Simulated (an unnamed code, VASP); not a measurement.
**Cross-check of Fe (Iron-alpha) between VASP and the unnamed code**

One calculation is typed for both programs; each brings its own data sets and cutoff. How far apart do they land?

Program: the unnamed code. Level of theory: plane waves, with VASP 6.6.1 beside it; relaxation of cell and atoms at r2SCAN. Results are calculated unless marked as measured.

## Step 1: The structure

The structure is cubic, space group Im-3m (No. 229). Conventional cell: a = 2.866 Å, b = 2.866 Å, c = 2.866 Å, α = 90.00°, β = 90.00°, γ = 90.00°. Nearest to Fe lie 8 Fe at 2.48 Å.

As a file:

```xyz
1
Lattice="-1.4332 1.4332 1.4332 1.4332 -1.4332 1.4332 1.4332 1.4332 -1.4332" Properties=species:S:1:pos:R:3 pbc="T T T"
Fe    0.0000    0.0000    0.0000
```

## Step 2: VASP: relaxation of cell and atoms, r2SCAN

The relaxed volume is the usual yardstick between codes: its relative difference is about their pressure difference at one cell divided by the bulk modulus.

Lines of VASP's logs that name or quote its potential files are left out.

INCAR reads:

```
SYSTEM = Fe
PREC = Accurate
ENCUT = 520
EDIFF = 1E-06
NELM = 100
ISMEAR = -1
SIGMA = 0.05
LREAL = .FALSE.
ALGO = Normal
METAGGA = R2SCAN
LASPH = .TRUE.
NBANDS = 12
ISPIN = 2
MAGMOM = 2.21
LMAXMIX = 4
LORBIT = 11
LWAVE = .FALSE.
LCHARG = .FALSE.
KPAR = 4
IBRION = 2
NSW = 60
ISIF = 3
EDIFFG = -0.01
```

POSCAR reads:

```
Fe
1.0
   -1.4332500000      1.4332500000      1.4332500000
    1.4332500000     -1.4332500000      1.4332500000
    1.4332500000      1.4332500000     -1.4332500000
Fe
1
Direct
    0.0000000000      0.0000000000      0.0000000000
```

KPOINTS reads:

```
Automatic mesh
0
Gamma
11 11 11
0 0 0
```

The projector-augmented-wave data sets are Fe (PBE family, release 64).

Run with:

```sh
> mpirun -np 4 vasp_std
```

Numbers of over 12 decimals in the logs are rounded to 6 here.

The log of the run:

```text
[banner, memory and clock lines left out]
running    4 mpi-ranks, on    1 nodes
 distrk:  each k-point on    1 cores,    4 groups
 distr:  one band on    1 cores,    1 groups

 POSCAR found type information on POSCAR Fe
 POSCAR found :  1 types and       1 ions
|                                                                             |
|               ----> ADVICE to this user running VASP <----                  |
|                                                                             |
|     You enforced a specific xc type in the INCAR file but a different       |
|     [... a line on the potential file left out ...]
|     I HOPE YOU KNOW WHAT YOU ARE DOING!                                     |
|                                                                             |

 LDA part: xc-table for (None), standard interpolation
 POSCAR, INCAR and KPOINTS ok, starting setup
 FFT: planning ... GRIDC
 FFT: planning ... GRID_SOFT
 FFT: planning ... GRID
 WAVECAR not read
 entering main loop
       N       E                     dE             d eps       ncg     rms          rms(c)
DAV:   1     0.158918487934E+02    0.15892E+02   -0.40741E+03  2832   0.847E+02
DAV:   2    -0.152053024260E+02   -0.31097E+02   -0.28569E+02  2780   0.139E+02
DAV:   3    -0.160942142884E+02   -0.88891E+00   -0.88089E+00  3112   0.271E+01
DAV:   4    -0.160983089520E+02   -0.40947E-02   -0.40941E-02  2992   0.165E+00
DAV:   5    -0.160983384995E+02   -0.29548E-04   -0.29547E-04  3120   0.144E-01    0.123E+01
DAV:   6    -0.143901672600E+02    0.17082E+01   -0.17186E+01  3184   0.563E+01    0.827E+00
DAV:   7    -0.143158499050E+02    0.74317E-01   -0.17885E+00  3192   0.152E+01    0.469E+00
DAV:   8    -0.143678749282E+02   -0.52025E-01   -0.11572E-01  3352   0.265E+00    0.238E+00
DAV:   9    -0.143563179741E+02    0.11557E-01   -0.12201E-01  3108   0.271E+00    0.102E+00
DAV:  10    -0.143587237148E+02   -0.24057E-02   -0.97512E-02  3028   0.281E+00    0.676E-01
DAV:  11    -0.143656266033E+02   -0.69029E-02   -0.12227E-02  2924   0.111E+00    0.110E-01
DAV:  12    -0.143656189797E+02    0.76236E-05   -0.64720E-05  3072   0.836E-02    0.718E-02
DAV:  13    -0.143656508372E+02   -0.31858E-04   -0.47355E-05  3204   0.540E-02    0.363E-02
DAV:  14    -0.143656654544E+02   -0.14617E-04   -0.41280E-05  3060   0.600E-02    0.874E-03
DAV:  15    -0.143656626571E+02    0.27973E-05   -0.12860E-06  1788   0.994E-03    0.207E-03
DAV:  16    -0.143656620453E+02    0.61174E-06   -0.20752E-07  1440   0.588E-03
   1 F= -.14365662E+02 E0= -.14362907E+02  d E =-.143657E+02  mag=     2.6091
 curvature:   0.00 expect dE= 0.000E+00 dE for cont linesearch  0.000E+00
 trial: gam= 0.00000 g(F)=  0.247E-61 g(S)=  0.169E-02 ort = 0.000E+00 (trialstep = 0.100E+01)
 search vector abs. value=  0.169E-02
 bond charge predicted
       N       E                     dE             d eps       ncg     rms          rms(c)
DAV:   1    -0.143825318449E+02   -0.16869E-01   -0.33857E-01  3056   0.868E+00    0.126E+00
DAV:   2    -0.143661481198E+02    0.16384E-01   -0.12765E-01  3088   0.444E+00    0.129E+00
DAV:   3    -0.143658831683E+02    0.26495E-03   -0.46153E-03  3084   0.838E-01    0.504E-01
DAV:   4    -0.143656832432E+02    0.19993E-03   -0.18364E-04  3156   0.180E-01    0.121E-01
DAV:   5    -0.143655147819E+02    0.16846E-03   -0.24453E-04  3184   0.114E-01    0.180E-02
DAV:   6    -0.143655209058E+02   -0.61239E-05   -0.12438E-05  2876   0.273E-02    0.103E-02
DAV:   7    -0.143655199687E+02    0.93715E-06   -0.35199E-06  2416   0.187E-02
   2 F= -.14365520E+02 E0= -.14362816E+02  d E =0.142077E-03  mag=     2.6088
 trial-energy change:    0.000142  1 .order    0.000091   -0.001692    0.001875
 step:   0.4532(harm=  0.4744)  dis= 0.00000  next Energy=   -14.366041 (dE=-0.379E-03)
 bond charge predicted
       N       E                     dE             d eps       ncg     rms          rms(c)
DAV:   1    -0.143712501451E+02   -0.57292E-02   -0.10238E-01  3056   0.482E+00    0.690E-01
DAV:   2    -0.143663101815E+02    0.49400E-02   -0.40682E-02  3096   0.248E+00    0.724E-01
DAV:   3    -0.143661831057E+02    0.12708E-03   -0.15720E-03  3080   0.501E-01    0.277E-01
DAV:   4    -0.143661097749E+02    0.73331E-04   -0.55250E-05  3128   0.108E-01    0.686E-02
DAV:   5    -0.143660616596E+02    0.48115E-04   -0.62774E-05  3020   0.641E-02    0.135E-02
DAV:   6    -0.143660635757E+02   -0.19161E-05   -0.21680E-06  2852   0.164E-02    0.618E-03
DAV:   7    -0.143660646710E+02   -0.10953E-05   -0.15487E-07  1400   0.509E-03    0.163E-03
DAV:   8    -0.143660649226E+02   -0.25160E-06   -0.60456E-08  1372   0.210E-03
   3 F= -.14366065E+02 E0= -.14363337E+02  d E =-.402877E-03  mag=     2.6090
 curvature:  -0.24 expect dE=-0.145E-07 dE for cont linesearch -0.145E-07
 trial: gam=-0.00599 g(F)=  0.136E-61 g(S)=  0.614E-07 ort = 0.102E-04 (trialstep = 0.891E+00)
 search vector abs. value=  0.102E-09
 reached required accuracy - stopping structural energy minimisation
```

OUTCAR, selected parts (step 2):

```text
ion  position               nearest neighbor table
   1  0.000  0.000  0.000-

  LATTYP: Found a body centered cubic cell.
 ALAT       =     2.8665000000

 Subroutine GETGRP returns: Found 48 space group operations
 (whereof 48 operations were pure point group operations)

The static configuration has the point symmetry O_h .

 Found     56 irreducible k-points:

   k-points           NKPTS =     56   k-points in BZ     NKDIM =     56   number of bands    NBANDS=     12

   dimension x,y,z NGX =    18 NGY =   18 NGZ =   18
   dimension x,y,z NGXF=    36 NGYF=   36 NGZF=   36

   ENCUT  =  520.0 eV  38.22 Ry    6.18 a.u.   4.62  4.62  4.62*2*pi/ulx,y,z

   NELECT =       8.0000    total number of electrons

 k-points in reciprocal lattice and weights: Automatic mesh
   0.00000000  0.00000000  0.00000000       0.001
   0.09090909  0.00000000  0.00000000       0.009
   0.18181818  0.00000000  0.00000000       0.009
   0.27272727  0.00000000  0.00000000       0.009
   0.36363636  0.00000000  0.00000000       0.009
   0.45454545  0.00000000  0.00000000       0.009
   0.09090909  0.09090909  0.00000000       0.018
   0.18181818  0.09090909  0.00000000       0.036
   0.27272727  0.09090909  0.00000000       0.036
[...]
-0.45454545 -0.45454545  0.36363636       0.006
  -0.45454545  0.45454545  0.45454545       0.005

 average (electrostatic) potential at core
       1 -48.5397

 E-fermi :   5.5307

 spin component 1
 k-point     1 :       0.0000    0.0000    0.0000
  band No.  band energies     occupation
    ...
      2       2.4926      1.00000
      3       2.4927      1.00000
      4       2.4927      1.00000
      5       3.6990      1.00000
      6       3.6990      1.00000
      7      31.2652      0.00000
      8      31.2653      0.00000
      9      31.2653      0.00000
     10      36.1448      0.00000
     11      36.1448      0.00000
    ...

 k-point     2 :       0.0909    0.0000    0.0000
  band No.  band energies     occupation
    ...
      2       2.4084      1.00000
      3       2.4887      1.00000
      4       2.6682      1.00000
      5       3.6208      1.00000
      6       3.7057      1.00000
      7      28.9802      0.00000
      8      30.6444      0.00000
      9      30.9034      0.00000
     10      34.8643      0.00000
     11      35.2404      0.00000
    ...

 k-point     3 :       0.1818    0.0000    0.0000
  band No.  band energies     occupation
    ...
      2       2.1864      1.00000
      3       2.4481      1.00000
      4       3.1580      1.00000
      5       3.5149      1.00000
      6       3.7288      1.00000
      7      24.7607      0.00000
      8      28.8115      0.00000
      9      30.2268      0.00000
     10      31.8074      0.00000
     11      33.8672      0.00000
    ...

 k-point     4 :       0.2727    0.0000    0.0000
  band No.  band energies     occupation
    ...
      2       1.9048      1.00000
      3       2.5930      1.00000
      4       3.5600      1.00000
      5       3.7702      1.00000
      6       3.8480      1.00000
      7      20.3008      0.00000
      8      26.8220      0.00000
      9      29.1582      0.00000
     10      29.6469      0.00000
     11      33.1551      0.00000
    ...

 k-point     5 :       0.3636    0.0000    0.0000
  band No.  band energies     occupation
    ...
      2       1.6545      1.00000
      3       3.5424      1.00000
      4       3.8200      1.00000
      5       3.9523      1.00000
      6       4.5425      1.00000
      7      16.1650      0.00000
      8      25.3113      0.00000
      9      27.1432      0.00000
     10      29.2647      0.00000
     11      32.9375      0.00000
    ...

 k-point     6 :       0.4545    0.0000    0.0000
  band No.  band energies     occupation
      1       0.1793      1.00000
      2       1.5093      1.00000
      3       3.7278      1.00000
      4       3.8553      1.00000
      5       4.9895      0.99998
      6       5.7256      0.01989
      7      13.0496      0.00000
      8      24.5087      0.00000
      9      26.0318      0.00000
     10      29.0796      0.00000
    ...

  Total       -0.0006515     -0.0006515     -0.0006515      0.0000000     -0.0000000      0.0000000
  in kB       -0.0892673     -0.0892673     -0.0892673      0.0000000     -0.0000000      0.0000000
  external PRESSURE =      -0.0892673 kB  Pullay stress =       0.0000000 kB

  energy-cutoff  :      520.00
  volume of cell :       11.69
      direct lattice vectors                 reciprocal lattice vectors
    -1.429861634  1.429861634  1.429861634     0.000000000  0.349684185  0.349684185
     1.429861634 -1.429861634  1.429861634     0.349684185  0.000000000  0.349684185
     1.429861634  1.429861634 -1.429861634     0.349684185  0.349684185  0.000000000

 POSITION                                       TOTAL-FORCE (eV/Angst)
 -----------------------------------------------------------------------------------
      0.00000      0.00000     -0.00000         0.000000     -0.000000      0.000000
 -----------------------------------------------------------------------------------
    total drift:                                0.000000     -0.000000      0.000000

  FREE ENERGIE OF THE ION-ELECTRON SYSTEM (eV)
  ---------------------------------------------------
  free  energy   TOTEN  =       -14.3660649226 eV

  energy  without entropy=      -14.3606090852  energy(sigma->0) =      -14.36333700

 reached required accuracy - stopping structural energy minimisation

 total charge
# of ion       s       p       d       tot
------------------------------------------
    1        0.480   0.552   6.181   7.213

 magnetization (x)
# of ion       s       p       d       tot
------------------------------------------
    1       -0.014  -0.121   2.815   2.679

[... 6 further parts left out ...]
```

CONTCAR:

```
Fe
   1.00000000000000
    -1.4298616343483697    1.4298616343483697    1.4298616343483697
     1.4298616343483697   -1.4298616343483697    1.4298616343483697
     1.4298616343483697    1.4298616343483697   -1.4298616343483697
  Fe
     1
Direct
     0.0000000000000000    0.0000000000000000    0.0000000000000000
```

SCAN-type functionals tend to overstate the moments of itinerant magnets.

[end of part 1 of 2]

[Lines on the potential files, build, host, timing and source positions are cut from VASP's logs without a mark.]

[Logs are printed without paths, hosts, clocks, repeated set-up lines and the standing remarks that a program may print on its own settings, such as how far it seeks lower states.]

[Hosts, paths, dates, database ids (printed as entryN), source tags and the programs' standing remarks are cut or masked in the printed files.]
